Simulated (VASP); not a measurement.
# Gap, carriers and strain in CdCl2, part 6 of 11

Wanted: where the band edges of CdCl2 lie, how heavy the carriers are and how strain moves the gap. The start is a computed cell from the Materials Project.

VASP 6.6.1, plane waves and PAW; the level of theory is named at each step.

So far, least gap on mesh and path (eV): 3.40 in steps 3, 5 and 8.

## Step 9: Strained cell, atoms relaxed, strain hydrostatic -0.5 %

Level of this step: LDA; plane waves and PAW (Cd, Cl) (VASP).

Strain can move atoms inside the cell where symmetry leaves them free, so a relaxation comes before the gap is read.

INCAR

```
SYSTEM = CdCl2
PREC = Accurate
ENCUT = 400
EDIFF = 1E-06
NELM = 100
ISMEAR = 0
SIGMA = 0.02
LREAL = .FALSE.
ALGO = Normal
GGA = CA
NBANDS = 19
LORBIT = 11
LWAVE = .FALSE.
LCHARG = .FALSE.
KPAR = 4
IBRION = 2
NSW = 30
ISIF = 2
EDIFFG = -0.003
```

POSCAR

```
CdCl2
1.0
    3.8383299100      0.0000000000      0.0000000000
    1.9065991000      3.3316331250      0.0000000000
    0.6414506300      0.4687405200      6.1346257350
Cd Cl
1 2
Direct
    0.5000000000      0.5000000000      0.0000000000
    0.8119801272      0.8019492621      0.2241240807
    0.1880198728      0.1980507379      0.7758759193
```

KPOINTS

```
Automatic mesh
0
Gamma
8 8 6
0 0 0
```

PAW data sets: Cd and Cl (LDA family, release 64).

Run with:

```sh
> mpirun -np 4 vasp_std
```

The program printed:

```text
[... set-up lines as in an earlier step ...]
 entering main loop
       N       E                     dE             d eps       ncg     rms          rms(c)
DAV:   1     0.156720064306E+03    0.15672E+03   -0.11074E+04  7504   0.100E+03
DAV:   2    -0.425428386633E+00   -0.15715E+03   -0.15298E+03  9070   0.267E+02
DAV:   3    -0.969291102004E+01   -0.92675E+01   -0.92383E+01  8758   0.669E+01
DAV:   4    -0.978848317762E+01   -0.95572E-01   -0.95539E-01  9631   0.710E+00
DAV:   5    -0.978981595554E+01   -0.13328E-02   -0.13327E-02  9310   0.794E-01    0.896E+00
DAV:   6    -0.925858914060E+01    0.53123E+00   -0.88306E-01  9540   0.135E+01    0.719E+00
DAV:   7    -0.920962774732E+01    0.48961E-01   -0.30925E-01  8899   0.438E+00    0.303E+00
DAV:   8    -0.920355470963E+01    0.60730E-02   -0.69966E-02  8557   0.312E+00    0.559E-01
DAV:   9    -0.920256441889E+01    0.99029E-03   -0.69472E-03  8972   0.123E+00    0.214E-01
DAV:  10    -0.920254320172E+01    0.21217E-04   -0.58600E-04  9583   0.166E-01    0.361E-02
DAV:  11    -0.920252730848E+01    0.15893E-04   -0.11976E-04  8375   0.143E-01    0.245E-02
DAV:  12    -0.920253146756E+01   -0.41591E-05   -0.15832E-05  8120   0.304E-02    0.571E-03
DAV:  13    -0.920253145717E+01    0.10396E-07   -0.13245E-06  6487   0.152E-02
   1 F= -.92025315E+01 E0= -.92025315E+01  d E =-.920253E+01
 curvature:   0.00 expect dE= 0.000E+00 dE for cont linesearch  0.000E+00
 trial: gam= 0.00000 g(F)=  0.110E-02 g(S)=  0.000E+00 ort = 0.000E+00 (trialstep = 0.100E+01)
 search vector abs. value=  0.110E-02
 bond charge predicted
       N       E                     dE             d eps       ncg     rms          rms(c)
DAV:   1    -0.920315380940E+01   -0.62234E-03   -0.96855E-02  7454   0.147E+00    0.171E-01
DAV:   2    -0.920347791944E+01   -0.32411E-03   -0.35977E-03  9007   0.362E-01    0.558E-02
DAV:   3    -0.920346723633E+01    0.10683E-04   -0.30682E-05  9510   0.398E-02    0.369E-02
DAV:   4    -0.920346365253E+01    0.35838E-05   -0.35573E-05  8273   0.325E-02    0.102E-02
DAV:   5    -0.920346364572E+01    0.68071E-08   -0.54599E-06  7985   0.137E-02
   2 F= -.92034636E+01 E0= -.92034636E+01  d E =-.932189E-03
[...]
3 F= -.92043587E+01 E0= -.92043587E+01  d E =-.182725E-02
 curvature:  -1.63 expect dE=-0.155E-05 dE for cont linesearch -0.584E-06
 ZBRENT: extrapolating
 opt :   3.3246  next Energy=    -9.204359 (dE=-0.183E-02)
 bond charge predicted
       N       E                     dE             d eps       ncg     rms          rms(c)
DAV:   1    -0.920435789265E+01    0.13265E-05   -0.45985E-04  7508   0.101E-01    0.120E-02
DAV:   2    -0.920435961984E+01   -0.17272E-05   -0.18680E-05  8844   0.258E-02    0.504E-03
DAV:   3    -0.920435956536E+01    0.54479E-07   -0.14648E-07  4482   0.288E-03
   4 F= -.92043596E+01 E0= -.92043596E+01  d E =-.182811E-02
 curvature:  -1.67 expect dE=-0.109E-05 dE for cont linesearch -0.598E-07
 trial: gam=-0.00511 g(F)=  0.651E-06 g(S)=  0.000E+00 ort = 0.626E-05 (trialstep = 0.146E+01)
 search vector abs. value=  0.615E-06
 reached required accuracy - stopping structural energy minimisation
```

Wall time 37 s (4 MPI ranks of Intel Xeon 6975P-C (Granite Rapids), shared host); peak memory 1.1 GiB.

From OUTCAR (step 9):

```text
   ENCUT  =  400.0 eV  29.40 Ry    5.42 a.u.   6.26  6.26 10.09*2*pi/ulx,y,z

   NELECT =      26.0000    total number of electrons

 E-fermi :  -0.7555

 k-point     1 :       0.0000    0.0000    0.0000
  band No.  band energies     occupation
    ...
      9      -1.6024      2.00000
     10      -1.5544      2.00000
     11      -1.1684      2.00000
     12      -1.0272      2.00000
     13      -0.9539      2.00000
     14       2.5188      0.00000
     15       5.0640      0.00000
     16       8.0685      0.00000
     17       8.1686      0.00000
     18       9.0691      0.00000
    ...

  Total       -0.9303931     -0.9628566     -0.5360634      0.0248965     -0.0046716      0.0031262
  in kB      -19.0015723    -19.6645787    -10.9481107      0.5084662     -0.0954090      0.0638470
  external PRESSURE =     -16.5380872 kB  Pullay stress =       0.0000000 kB

 POSITION                                       TOTAL-FORCE (eV/Angst)
 -----------------------------------------------------------------------------------
      2.87246      1.66582      0.00000        -0.000000      0.000000      0.000000
      4.78918      2.77737      1.39202        -0.000695      0.002446      0.000527
      1.59720      1.02301      4.74261         0.000695     -0.002446     -0.000527
 -----------------------------------------------------------------------------------
    total drift:                               -0.000000      0.000000     -0.000000

  FREE ENERGIE OF THE ION-ELECTRON SYSTEM (eV)
  ---------------------------------------------------
  free  energy   TOTEN  =        -9.2043595654 eV

  energy  without entropy=       -9.2043595654  energy(sigma->0) =       -9.20435957

[... 3 parts as in an earlier step ...]

[... 14 further parts left out ...]
```

CONTCAR:

```
CdCl2
   1.00000000000000
     3.8383299100000001    0.0000000000000000    0.0000000000000000
     1.9065991000000000    3.3316331250000002    0.0000000000000000
     0.6414506300000000    0.4687405200000000    6.1346257350000002
  Cd              Cl
     1     2
Direct
     0.5000000000000000    0.5000000000000000    0.0000000000000000
     0.8115738912815876    0.8017100673574604    0.2269117226653634
     0.1884261087184124    0.1982899326425396    0.7730882773346366
```

The steps of the relaxation:

```
step  energy less that of the first step (eV)  largest force (eV/Å)
   1                                   0.0000                0.1067
   2                                  -0.0009                0.0740
   3                                  -0.0018                0.0031
   4                                  -0.0018                0.0026
```

The atoms that moved most (Å):

```
atom     dx      dy      dz  length
 Cl3  0.000  -0.001  -0.017   0.017
 Cl2  0.000   0.001   0.017   0.017
```

The relaxed structure:

```
Cd Cl
1.0
     3.83833    0.00000    0.00000
     1.90660    3.33163    0.00000
     0.64145    0.46874    6.13463
Cd Cl
1 2
Direct
  0.50000 0.50000 0.00000
  0.81157 0.80171 0.22691
  0.18843 0.19829 0.77309
```

This step gave:

| Quantity | Value |
| --- | --- |
| SCF cycles | 27 |
| bands | 19 |
| free energy (TOTEN) | -9.204 eV |
| Fermi energy | -0.7555 eV |
| pressure | -1.654 GPa |
| gap on the k-mesh | 3.421 eV |
| least direct gap on the k-mesh | 3.473 eV |

The relaxation ends 0.6 meV an atom lower, with a largest force of 0.0026 eV/Å.

## Step 10: Bands of the strained cell, strain hydrostatic -0.5 %

The gap is read at the strained, relaxed geometry.

INCAR: that of step 9 with these lines changed.

```diff
@@ -10,3 +10,3 @@
 GGA = CA
-NBANDS = 19
+NBANDS = 26
 LORBIT = 11
@@ -15,5 +15,2 @@
 KPAR = 4
-IBRION = 2
-NSW = 30
 ISIF = 2
-EDIFFG = -0.003
```

POSCAR

```
CdCl2
1.0
    3.8383299100      0.0000000000      0.0000000000
    1.9065991000      3.3316331250      0.0000000000
    0.6414506300      0.4687405200      6.1346257350
Cd Cl
1 2
Direct
    0.5000000000      0.5000000000      0.0000000000
    0.8115738913      0.8017100674      0.2269117227
    0.1884261087      0.1982899326      0.7730882773
```

KPOINTS is that of step 9.

KPOINTS_OPT

```
Line mode
16
Line-mode
Reciprocal
  0.00000000   0.00000000   0.50000000 X
  0.00000000   0.00000000   0.00000000 GAMMA

  0.00000000   0.00000000   0.00000000 GAMMA
  0.50000000   0.00000000   0.00000000 Y

  0.50000000   0.00000000   0.50000000 L
  0.00000000   0.00000000   0.00000000 GAMMA

  0.00000000   0.00000000   0.00000000 GAMMA
  0.00000000   0.50000000   0.00000000 Z

  0.00000000   0.50000000   0.50000000 N
  0.00000000   0.00000000   0.00000000 GAMMA

  0.00000000   0.00000000   0.00000000 GAMMA
  0.50000000   0.50000000   0.00000000 M

  0.50000000   0.50000000   0.50000000 R
  0.00000000   0.00000000   0.00000000 GAMMA
```

Run with:

```sh
> mpirun -np 4 vasp_std
```

The program printed:

```text
[... set-up lines as in an earlier step ...]
 entering main loop
       N       E                     dE             d eps       ncg     rms          rms(c)
DAV:   1     0.155730117318E+03    0.15573E+03   -0.10546E+04 10224   0.731E+02
DAV:   2    -0.876460073177E+00   -0.15661E+03   -0.14907E+03 12430   0.214E+02
DAV:   3    -0.971890009518E+01   -0.88424E+01   -0.88034E+01 12564   0.525E+01
DAV:   4    -0.979570752318E+01   -0.76807E-01   -0.76785E-01 12590   0.499E+00
DAV:   5    -0.979685216450E+01   -0.11446E-02   -0.11446E-02 12850   0.604E-01    0.873E+00
DAV:   6    -0.926317698981E+01    0.53368E+00   -0.64718E-01 12004   0.988E+00    0.706E+00
DAV:   7    -0.921129154641E+01    0.51885E-01   -0.21987E-01 12442   0.293E+00    0.309E+00
DAV:   8    -0.920497406779E+01    0.63175E-02   -0.49244E-02 12356   0.198E+00    0.529E-01
DAV:   9    -0.920440796454E+01    0.56610E-03   -0.43954E-03 12548   0.767E-01    0.218E-01
DAV:  10    -0.920436472293E+01    0.43242E-04   -0.36135E-04 12288   0.127E-01    0.440E-02
DAV:  11    -0.920435924232E+01    0.54806E-05   -0.11243E-04 12564   0.100E-01    0.293E-02
DAV:  12    -0.920435936678E+01   -0.12446E-06   -0.13014E-05 12098   0.243E-02    0.830E-03
DAV:  13    -0.920435951731E+01   -0.15052E-06   -0.16347E-06 11422   0.118E-02
   1 F= -.92043595E+01 E0= -.92043595E+01  d E =-.203307E-13
 Start KPOINTS_OPT (optional k-point list driver)
k-point batch [1-112\112]
       N       E                     dE             ncg
DAV:   1     0.554243135495E+04   -0.36718E+05     5840
DAV:   2    -0.122257028201E+05   -0.17768E+05     7036
DAV:   3    -0.132486523688E+05   -0.10229E+04     7070
DAV:   4    -0.132578125953E+05   -0.91602E+01     7158
DAV:   5    -0.132579487447E+05   -0.13615E+00     7302
DAV:   6    -0.132579514992E+05   -0.27545E-02     7110
DAV:   7    -0.132579515624E+05   -0.63249E-04     7216
DAV:   8    -0.132579515637E+05   -0.13100E-05     5406
DAV:   9    -0.132579515639E+05   -0.20040E-06     4456
```

The job ended after 32 s (4 MPI ranks; peak memory 1.7 GiB).

From OUTCAR (step 10):

```text
   NELECT =      26.0000    total number of electrons

 E-fermi :  -0.8083

 k-point     1 :       0.0000    0.0000    0.0000
  band No.  band energies     occupation
    ...
      9      -1.6023      2.00000
     10      -1.5543      2.00000
     11      -1.1683      2.00000
     12      -1.0271      2.00000
     13      -0.9538      2.00000
     14       2.5189      0.00000
     15       5.0640      0.00000
     16       8.0686      0.00000
     17       8.1687      0.00000
     18       9.0693      0.00000
    ...

  Total       -0.9248461     -0.9572794     -0.5308964      0.0248836     -0.0046893      0.0031191
  in kB      -18.8882851    -19.5506747    -10.8425837      0.5082012     -0.0957695      0.0637011
  external PRESSURE =     -16.4271812 kB  Pullay stress =       0.0000000 kB

 POSITION                                       TOTAL-FORCE (eV/Angst)
 -----------------------------------------------------------------------------------
      2.87246      1.66582      0.00000        -0.000000      0.000000      0.000000
      4.78918      2.77737      1.39202        -0.000699      0.002448      0.000649
      1.59720      1.02301      4.74261         0.000699     -0.002448     -0.000649
 -----------------------------------------------------------------------------------
    total drift:                                0.000000      0.000000      0.000000

  FREE ENERGIE OF THE ION-ELECTRON SYSTEM (eV)
  ---------------------------------------------------
  free  energy   TOTEN  =        -9.2043595173 eV

  energy  without entropy=       -9.2043595173  energy(sigma->0) =       -9.20435952

[... 8 parts as in an earlier step ...]

[... 9 further parts left out ...]
```

Numbers from this step:

| Item | Value |
| --- | --- |
| SCF cycles | 13 |
| bands | 26 |
| Fermi energy | -0.8083 eV |
| pressure | -1.643 GPa |
| least gap on mesh and path | 3.421 eV |
| least direct gap on mesh and path | 3.473 eV |

The electronic bands at the labelled points (eV, zero at the valence-band top; v1 is the highest filled band, c1 the lowest empty one):

```
          point     v4     v3     v2     v1    c1    c2    c3    c4
              X  -0.75  -0.67  -0.07  -0.02  4.33  5.82  8.97  8.98
0.53 of the way  -0.69  -0.63  -0.07  -0.06  3.82  5.93  8.97  9.01
              Γ  -0.65  -0.27  -0.13  -0.05  3.42  5.97  8.97  9.07
0.47 of the way  -1.12  -1.04  -0.22  -0.07  4.73  6.97  8.02  9.65
              Y  -1.65  -1.53  -0.33  -0.06  4.86  6.99  9.00  9.65
      jump to L  -1.61  -1.12  -0.19  -0.07  4.59  6.64  9.34  9.38
0.47 of the way  -1.22  -1.15  -0.18  -0.09  4.97  6.59  8.47  9.67
              Γ  -0.65  -0.27  -0.13  -0.05  3.42  5.97  8.97  9.07
0.47 of the way  -1.12  -1.04  -0.23  -0.07  4.74  6.99  8.01  9.66
              Z  -1.65  -1.51  -0.38  -0.06  4.87  7.04  9.03  9.64
      jump to N  -1.60  -1.15  -0.17  -0.05  4.58  6.60  9.35  9.36
0.53 of the way  -1.12  -1.03  -0.17  -0.08  4.82  6.68  8.15  9.63
              Γ  -0.65  -0.27  -0.13  -0.05  3.42  5.97  8.97  9.07
0.53 of the way  -1.25  -1.13  -0.11  -0.06  4.82  6.71  8.30  9.63
              M  -1.69  -1.51  -0.05  -0.02  4.66  6.66  8.61  9.53
      jump to R  -1.59  -1.13  -0.42  -0.19  4.75  7.03  8.91  9.77
0.53 of the way  -1.08  -1.00  -0.36  -0.15  4.67  7.11  8.03  9.58
              Γ  -0.65  -0.27  -0.13  -0.05  3.42  5.97  8.97  9.07
```

Of the projections kept (Cd, Cl), the largest for each band there; the rest of the weight can lie on other orbitals:

```
point       v4       v3       v2       v1       c1       c2       c3       c4
    X  Cl 0.97  Cl 0.97  Cl 0.85  Cl 0.85  Cl 0.54  Cd 0.57  Cd 0.94  Cd 0.93
    Γ  Cl 0.97  Cl 0.99  Cl 0.85  Cl 0.85  Cd 0.51  Cd 0.70  Cd 0.92  Cd 0.93
    Y  Cl 0.93  Cl 0.95  Cl 0.88  Cl 0.87  Cd 0.63  Cd 0.57  Cd 0.55  Cd 0.66
    L  Cl 0.93  Cl 0.95  Cl 0.88  Cl 0.88  Cd 0.64  Cd 0.52  Cd 0.78  Cd 0.83
    Γ  Cl 0.97  Cl 0.99  Cl 0.85  Cl 0.85  Cd 0.51  Cd 0.70  Cd 0.92  Cd 0.93
    Z  Cl 0.93  Cl 0.95  Cl 0.88  Cl 0.87  Cd 0.63  Cd 0.57  Cd 0.55  Cd 0.68
```

Between step 8 and this run (strain hydrostatic -0.5 %) the value for the least gap on mesh and path moves from 3.40 eV to 3.42 eV.

## Step 11: Strained cell, atoms relaxed, strain hydrostatic 0.5 %

INCAR: that of step 10 with these lines changed.

```diff
@@ -10,3 +10,3 @@
 GGA = CA
-NBANDS = 26
+NBANDS = 19
 LORBIT = 11
@@ -15,2 +15,5 @@
 KPAR = 4
+IBRION = 2
+NSW = 30
 ISIF = 2
+EDIFFG = -0.003
```

POSCAR

```
CdCl2
1.0
    3.8769060900      0.0000000000      0.0000000000
    1.9257609000      3.3651168750      0.0000000000
    0.6478973700      0.4734514800      6.1962802650
Cd Cl
1 2
Direct
    0.5000000000      0.5000000000      0.0000000000
    0.8119801272      0.8019492621      0.2241240807
    0.1880198728      0.1980507379      0.7758759193
```

KPOINTS is that of step 10.

Run with:

```sh
> mpirun -np 4 vasp_std
```

The program printed:

```text
[... set-up lines as in an earlier step ...]
 entering main loop
       N       E                     dE             d eps       ncg     rms          rms(c)
DAV:   1     0.156149144688E+03    0.15615E+03   -0.10953E+04  7480   0.994E+02
DAV:   2    -0.288314285593E+00   -0.15644E+03   -0.15169E+03  9071   0.266E+02
DAV:   3    -0.968720716519E+01   -0.93989E+01   -0.93690E+01  8685   0.668E+01
DAV:   4    -0.978624189994E+01   -0.99035E-01   -0.99001E-01  9512   0.720E+00
[...]
DAV:  11    -0.917963072998E+01    0.13510E-04   -0.10631E-04  8285   0.127E-01    0.235E-02
DAV:  12    -0.917963561980E+01   -0.48898E-05   -0.16485E-05  8062   0.313E-02    0.485E-03
DAV:  13    -0.917963562226E+01   -0.24675E-08   -0.12133E-06  5673   0.145E-02
   1 F= -.91796356E+01 E0= -.91796356E+01  d E =-.917964E+01
[...]
2 F= -.91805371E+01 E0= -.91805371E+01  d E =-.901470E-03
[...]
3 F= -.91814510E+01 E0= -.91814510E+01  d E =-.181535E-02
[...]
4 F= -.91815032E+01 E0= -.91815032E+01  d E =-.186756E-02
[...]
reached required accuracy - stopping structural energy minimisation
```

Elapsed: 45 s, on 4 MPI ranks; peak memory 1.1 GiB.

OUTCAR, selected parts (step 11):

```text
  Total       -1.2524702     -1.2875668     -0.5455428      0.0270218     -0.0016850      0.0021620
  in kB      -24.8234129    -25.5190134    -10.8124204      0.5355599     -0.0333969      0.0428497
  external PRESSURE =     -20.3849489 kB  Pullay stress =       0.0000000 kB

 POSITION                                       TOTAL-FORCE (eV/Angst)
 -----------------------------------------------------------------------------------
      2.90133      1.68256      0.00000        -0.000000     -0.000000      0.000000
      4.83704      2.80503      1.37080        -0.001806      0.000780      0.000978
      1.61352      1.03354      4.82548         0.001806     -0.000780     -0.000978
 -----------------------------------------------------------------------------------
    total drift:                                0.000000      0.000000     -0.000000

  FREE ENERGIE OF THE ION-ELECTRON SYSTEM (eV)
  ---------------------------------------------------
  free  energy   TOTEN  =        -9.1815031854 eV

  energy  without entropy=       -9.1815031854  energy(sigma->0) =       -9.18150319

[... 2 parts as in an earlier step ...]

[... 2 further parts left out ...]
[key lines of the parts left out:]
E-fermi :  -0.9738
```

The steps of the relaxation:

```
step  energy less that of the first step (eV)  largest force (eV/Å)
   1                                   0.0000                0.1040
   2                                  -0.0009                0.0746
   3                                  -0.0018                0.0178
   4                                  -0.0019                0.0022
```

The atoms that moved most (Å):

```
atom     dx     dy      dz  length
 Cl3  0.000  0.000   0.018   0.018
 Cl2  0.000  0.000  -0.018   0.018
```

The relaxed structure:

```xyz
3
Lattice="3.8769 0.0000 0.0000 1.9258 3.3651 0.0000 0.6479 0.4735 6.1963" Properties=species:S:1:pos:R:3 pbc="T T T"
Cd    2.9013    1.6826    0.0000
Cl    4.8370    2.8050    1.3708
Cl    1.6135    1.0335    4.8255
```

The relaxation ends 0.6 meV an atom lower, with a largest force of 0.0022 eV/Å.

(Part 6 of 11 ends here.)

[Lines on the potential files, build, host, timing and source positions are cut from VASP's logs without a mark.]

[Logs are printed without paths, hosts, clocks, repeated set-up lines and the standing remarks that a program may print on its own settings, such as how far it seeks lower states.]

[Hosts, paths, dates, database ids (printed as entryN), source tags and the programs' standing remarks are cut or masked in the printed files.]

[In band tables of VASP the shares of atoms and orbitals are scaled to a sum of 1 inside the atoms' spheres.]
